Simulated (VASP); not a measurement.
# FeCO3 (R-3c) in VASP: single point with PBEsol

Aim: the single point of FeCO3 with PBEsol.

Everything below comes from runs of VASP 6.6.1. Logs are shortened: lines on timing, memory, paths and dates and some standing lists are left out, and cuts for length are marked.

### 1 The cell of the first run

Symmetry: R-3c, No. 167, trigonal system. The conventional cell has a = 4.679 Å, b = 4.679 Å, c = 14.838 Å, α = 90.00°, β = 90.00°, γ = 120.00°. Within 2.8 Å of Fe (site symmetry -3) lie 6 O at 2.11 Å. C (site symmetry 32) has 3 O at 1.29 Å within 1.7 Å. Within 1.7 Å of O (site symmetry 2) lie 1 C at 1.29 Å.

### 2 Single point, PBEsol, collinear spin, ferromagnetic start

Input file INCAR:

```
SYSTEM = FeCO3
PREC = Accurate
ENCUT = 520
EDIFF = 1E-6
ISMEAR = 0
SIGMA = 0.1
LREAL = .FALSE.
LASPH = .TRUE.
NELM = 150
ALGO = Normal
ISIF = 2
LWAVE = .FALSE.
LCHARG = .TRUE.
ISPIN = 2
MAGMOM = 3.6 3.6 0 0 0 0 0 0 0 0
LORBIT = 11
LMAXMIX = 4
GGA = PS
LELF = .TRUE.
LVHAR = .TRUE.
NBANDS = 45
```

Input file KPOINTS:

```
Automatic mesh
0
G
  6 6 6
  0 0 0
```

Input file POSCAR:

```
FeCO3
1.0
    2.3393199818      1.3506070212      4.9458396532
   -2.3393199818      1.3506070212      4.9458396532
    0.0000000000     -2.7012140425      4.9458396532
Fe C O
2 2 6
Direct
    0.0000000000      0.0000000000      0.0000000000
    0.5000000000      0.5000000000      0.5000000000
    0.2500000000      0.2500000000      0.2500000000
    0.7500000000      0.7500000000      0.7500000000
    0.5260766677      0.9739233323      0.2500000000
    0.2500000000      0.5260766677      0.9739233323
    0.9739233323      0.2500000000      0.5260766677
    0.4739233323      0.0260766677      0.7500000000
    0.7500000000      0.4739233323      0.0260766677
    0.0260766677      0.7500000000      0.4739233323
```

Potentials or basis: VASP PAW PBE potentials, release 64 (Fe, C, O).

The run is started by

```
> cat potpaw_PBE.64/Fe/POTCAR potpaw_PBE.64/C/POTCAR potpaw_PBE.64/O/POTCAR > POTCAR
> mpirun -np 1 vasp_std > vasp.out
```

OUTCAR:

```text
SYSTEM = FeCO3
   PREC = Accurate
   ENCUT = 520
   EDIFF = 1E-6
   ISMEAR = 0
   LREAL = .FALSE.
   LASPH = .TRUE.
   NELM = 150
   ISIF = 2
   ISPIN = 2
   LORBIT = 11
   GGA = PS

 ion  position               nearest neighbor table
   1  0.000  0.000  0.000-   9 2.11   6 2.11   8 2.11   5 2.11  10 2.11   7 2.11
   2  0.500  0.500  0.500-  10 2.11   7 2.11   8 2.11   5 2.11   9 2.11   6 2.11
   3  0.250  0.250  0.250-   5 1.29   6 1.29   7 1.29
   4  0.750  0.750  0.750-   8 1.29   9 1.29  10 1.29
   5  0.526  0.974  0.250-   3 1.29   2 2.11   1 2.11
   6  0.250  0.526  0.974-   3 1.29   1 2.11   2 2.11
   7  0.974  0.250  0.526-   3 1.29   2 2.11   1 2.11
   8  0.474  0.026  0.750-   4 1.29   2 2.11   1 2.11
   9  0.750  0.474  0.026-   4 1.29   1 2.11   2 2.11
  10  0.026  0.750  0.474-   4 1.29   2 2.11   1 2.11

  LATTYP: Found a trigonal (rhomboedric) cell.
 ALAT       =     5.6354136652
 COS(alpha) =     0.6553663695

  Lattice vectors:

 A1 = (   2.3393199818,   1.3506070212,   4.9458396532)
 A2 = (  -2.3393199818,   1.3506070212,   4.9458396532)
 A3 = (   0.0000000000,  -2.7012140425,   4.9458396532)

Analysis of symmetry for initial positions (statically):
=====================================================================
 Subroutine PRICEL returns:
 Original cell was already a primitive cell.

 Routine SETGRP: Setting up the symmetry group for a
 trigonal (rhombohedral) supercell.

 Subroutine GETGRP returns: Found 12 space group operations
 (whereof  6 operations were pure point group operations)
 out of a pool of 12 trial point group operations.

The static configuration has the point symmetry S_6 .
 The point group associated with its full space group is D_3d.

Analysis of symmetry for dynamics (positions and initial velocities):
=====================================================================
 Subroutine PRICEL returns:
 Original cell was already a primitive cell.

 Routine SETGRP: Setting up the symmetry group for a
 trigonal (rhombohedral) supercell.

 Subroutine GETGRP returns: Found 12 space group operations
 (whereof  6 operations were pure point group operations)
 out of a pool of 12 trial point group operations.

The dynamic configuration has the point symmetry S_6 .
 The point group associated with its full space group is D_3d.

Analysis of structural, dynamic, and magnetic symmetry:
=====================================================================
 Subroutine PRICEL returns:
 Original cell was already a primitive cell.

 Routine SETGRP: Setting up the symmetry group for a
 trigonal (rhombohedral) supercell.

 Subroutine GETGRP returns: Found 12 space group operations
 (whereof  6 operations were pure point group operations)
 out of a pool of 12 trial point group operations.

The overall configuration has the point symmetry S_6 .
 The point group associated with its full space group is D_3d.

 Subroutine INISYM returns: Found 12 space group operations
 (whereof  6 operations are pure point group operations),
 and found     1 'primitive' translations

----------------------------------------------------------------------------------------

                                     Primitive cell

  volume of cell :      93.7583

  direct lattice vectors                    reciprocal lattice vectors
     2.339319982  1.350607021  4.945839653     0.213737327  0.123401303  0.067396713
    -2.339319982  1.350607021  4.945839653    -0.213737327  0.123401303  0.067396713
     0.000000000 -2.701214043  4.945839653     0.000000000 -0.246802607  0.067396713

  length of vectors
     5.635413665  5.635413665  5.635413665     0.255839488  0.255839488  0.255839488

  position of ions in fractional coordinates (direct lattice)
     0.000000000  0.000000000  0.000000000
     0.500000000  0.500000000  0.500000000
     0.250000000  0.250000000  0.250000000
     0.750000000  0.750000000  0.750000000
     0.526076668  0.973923332  0.250000000
     0.250000000  0.526076668  0.973923332
     0.973923332  0.250000000  0.526076668
[... 77 lines left out ...]
   NGXF,Y,Z  is equivalent  to a cutoff of  24.78, 24.78, 24.78 a.u.
 SYSTEM =  FeCO3
   PREC   = accura    normal or accurate (medium, high low for compatibility)
   ISTART =      0    job   : 0-new  1-cont  2-samecut
   ICHARG =      2    charge: 1-file 2-atom 10-const
   ISPIN  =      2    spin polarized calculation?
   LNONCOLLINEAR =      F non collinear calculations
   LSORBIT =      F    spin-orbit coupling
   LASPH  =      T    aspherical Exc in radial PAW
   ENCUT  =  520.0 eV  38.22 Ry    6.18 a.u.  10.48 10.48 10.48*2*pi/ulx,y,z
   NELM   =    150;   NELMIN=  2; NELMDL= -5     # of ELM steps
   EDIFF  = 0.1E-05   stopping-criterion for ELM
   LREAL  =      F    real-space projection
   EDIFFG = 0.1E-04   stopping-criterion for IOM
   NSW    =      0    number of steps for IOM
   IBRION =     -1    ionic relax: 0-MD 1-quasi-New 2-CG
   NFREE  =      0    steps in history (QN), initial steepest desc. (CG)
   ISIF   =      2    stress and relaxation
   ISYM   =      2    0-nonsym 1-usesym 2-fastsym
   POTIM  = 0.5000    time-step for ionic-motion
   TEBEG  =    0.0;   TEEND  =   0.0 temperature during run
   PSTRESS=    0.0 pullay stress
   NELECT =      60.0000    total number of electrons
   NUPDOWN=      -1.0000    fix difference up-down
   EMIN   =  10.00;   EMAX   =-10.00  energy-range for DOS
   EFERMI =   0.00;   METHOD = LEGACY
   ISMEAR =     0;   SIGMA  =   0.10  broadening in eV -4-tet -1-fermi 0-gaus
   EFERMI_NEDOS =   21; number of points for ismear=-14 and -15
   IALGO  =     38    algorithm
   IMIX   =      4    mixing-type and parameters
     AMIX     =   0.40;   BMIX     =  1.00
     AMIX_MAG =   1.60;   BMIX_MAG =  1.00
  volume/ion in A,a.u.               =       9.38        63.27
  Fermi-wavevector in a.u.,A,eV,Ry     =   1.410767  2.665963 27.079177  1.990263
  Thomas-Fermi vector in A             =   2.532687
   LORBIT       =     11    0 simple, 1 ext, 2 COOP (PROOUT), +10 PAW based schemes
   GGA     = PS    functional components
   LHFCALC =     F    Hartree Fock is set to
   AEXX    =    0.0000 exact exchange contribution
   IVDW    =     0    specifies the selected vdW correction
   LEPSILON=     F    determine dielectric tensor
   LRPA    =     F    only Hartree local field effects (RPA)
 spin polarized calculation
 Gauss-broadening in eV      SIGMA  =   0.10
  energy-cutoff  :      520.00
  volume of cell :       93.76
 maximum number of plane-waves:      2544
 NGX is ok and might be reduce to    42
   NGX = 21   NGY = 21   NGZ = 21

 number of electron      60.0000012 magnetization       7.9996125

 Free energy of the ion-electron system (eV)
  ---------------------------------------------------
  ext. energy  EPLUGINS =         0.00000000
  ---------------------------------------------------
  free energy    TOTEN  =       -80.28138260 eV

  energy without entropy =      -80.23022241  energy(sigma->0) =      -80.25580250

 E-fermi :   5.0837     XC(G=0): -11.3803

 val. band max:        5.0758255236   @ k =   0.1667   0.1667   0.1667
 cond. band min:       5.0844912364   @ k =  -0.3333   0.1667   0.0000
 fundamental gap:      0.0086657129
 Fermi energy:         5.0837283172

 spin component 1

 k-point     1 :       0.0000    0.0000    0.0000
  band No.  band energies     occupation
      1     -20.0959      1.00000
      2     -19.5145      1.00000
      3     -16.6764      1.00000
      4     -16.6764      1.00000
      5     -16.4431      1.00000
      6     -16.4431      1.00000
[... 1069 lines left out ...]
     41      13.2757      0.00000
     42      14.0243      0.00000

 [... further k-points ...]

 spin component 2

 k-point     1 :       0.0000    0.0000    0.0000
  band No.  band energies     occupation
      1     -19.9580      1.00000
      2     -19.3806      1.00000
      3     -16.5140      1.00000
      4     -16.5140      1.00000
      5     -16.2858      1.00000
      6     -16.2858      1.00000
[... 1069 lines left out ...]
     41      13.6593      0.00000
     42      14.4367      0.00000

 [... further k-points ...]

 [bands above 42 left out]

------------------------ aborting loop because EDIFF is reached ----------------------------------------

  FORCE on cell =-STRESS in cart. coord.  units (eV):
  Direction    XX          YY          ZZ          XY          YZ          ZX
  --------------------------------------------------------------------------------------
  -------------------------------------------------------------------------------------
  Total        0.9816776      0.9816776      0.0796499     -0.0000000     -0.0000000      0.0000000
  in kB       16.7752705     16.7752705      1.3610876     -0.0000000     -0.0000000      0.0000000
  external PRESSURE =      11.6372095 kB  Pullay stress =       0.0000000 kB

 VOLUME and BASIS-vectors are now :
 -----------------------------------------------------------------------------
  energy-cutoff  :      520.00
  volume of cell :       93.76
      direct lattice vectors                 reciprocal lattice vectors
     2.339319982  1.350607021  4.945839653     0.213737327  0.123401303  0.067396713
    -2.339319982  1.350607021  4.945839653    -0.213737327  0.123401303  0.067396713
     0.000000000 -2.701214043  4.945839653     0.000000000 -0.246802607  0.067396713

 POSITION                                       TOTAL-FORCE (eV/Angst)
 -----------------------------------------------------------------------------------
      0.00000      0.00000      0.00000         0.000000     -0.000000      0.000000
      0.00000     -0.00000      7.41876         0.000000      0.000000      0.000000
      0.00000     -0.00000      3.70938         0.000000     -0.000000      0.000000
      0.00000     -0.00000     11.12814         0.000000      0.000000      0.000000
     -1.04766      1.35061      8.65522         0.257024     -0.000000     -0.000000
     -0.64583     -1.58260      8.65522        -0.128512      0.222590      0.000000
      1.69349      0.23199      8.65522        -0.128512     -0.222590      0.000000
      1.04766     -1.35061      6.18230        -0.257024     -0.000000     -0.000000
      0.64583      1.58260      6.18230         0.128512     -0.222590      0.000000
     -1.69349     -0.23199      6.18230         0.128512      0.222590      0.000000
 -----------------------------------------------------------------------------------
    total drift:                                0.000000     -0.000000      0.000000

  FREE ENERGIE OF THE ION-ELECTRON SYSTEM (eV)
  ---------------------------------------------------
  free  energy   TOTEN  =       -80.2813825964 eV

  energy  without entropy=      -80.2302224110  energy(sigma->0) =      -80.25580250

 total charge

# of ion       s       p       d       tot
------------------------------------------
    1        0.275   0.357   6.075   6.707
    2        0.275   0.357   6.075   6.707
    3        0.849   1.708   0.000   2.558
    4        0.849   1.708   0.000   2.558
    5        1.559   3.585   0.000   5.145
    6        1.559   3.585   0.000   5.145
    7        1.559   3.585   0.000   5.145
    8        1.559   3.585   0.000   5.145
    9        1.559   3.585   0.000   5.145
   10        1.559   3.585   0.000   5.145
--------------------------------------------------
tot         11.603  25.643  12.150  49.396

 magnetization (x)

# of ion       s       p       d       tot
------------------------------------------
    1        0.016   0.016   3.555   3.588
    2        0.016   0.016   3.555   3.588
    3        0.002   0.018   0.000   0.020
    4        0.002   0.018   0.000   0.020
    5        0.011   0.078   0.000   0.089
    6        0.011   0.078   0.000   0.089
    7        0.011   0.078   0.000   0.089
    8        0.011   0.078   0.000   0.089
    9        0.011   0.078   0.000   0.089
   10        0.011   0.078   0.000   0.089
--------------------------------------------------
tot          0.102   0.535   7.110   7.747
```

Wall time 15 min (1 thread of AMD EPYC 7R43 (Zen 3), shared host); peak memory 0.41 GiB.

Results:

```yaml
Free_energy: -80.2814 eV
Pressure: 1.2 GPa
Largest_force: 0.257 eV/Å
Band_gap_on_the_k_mesh: zero (filled and empty bands overlap)
Net_moment: 8.00 μB per cell
Site_moments: Fe +3.59; C +0.02; O +0.09 μB
Valence_electrons_inside_the_program's_atomic_spheres: Fe 6.71; C 2.56; O 5.14
```

Forces on the atoms (eV/Å):
```
Fe   0.000  0.000  0.000
Fe   0.000  0.000  0.000
C    0.000  0.000  0.000
C    0.000  0.000  0.000
O    0.257  0.000  0.000
O   -0.129  0.223  0.000
O   -0.129 -0.223  0.000
O   -0.257  0.000  0.000
O    0.129 -0.223  0.000
O    0.129  0.223  0.000
```

Stress tensor (GPa, compression positive):
```
1.68 0.00 0.00
0.00 1.68 0.00
0.00 0.00 0.14
```

Caveat: the PAW data sets were made with another functional, which shifts forces and pressure a little; semilocal functionals often make such compounds metallic where correlation or magnetic order opens a gap, which also shifts bond lengths; only a ferromagnetic start was run, and an antiferromagnetic order may lie lower in energy.
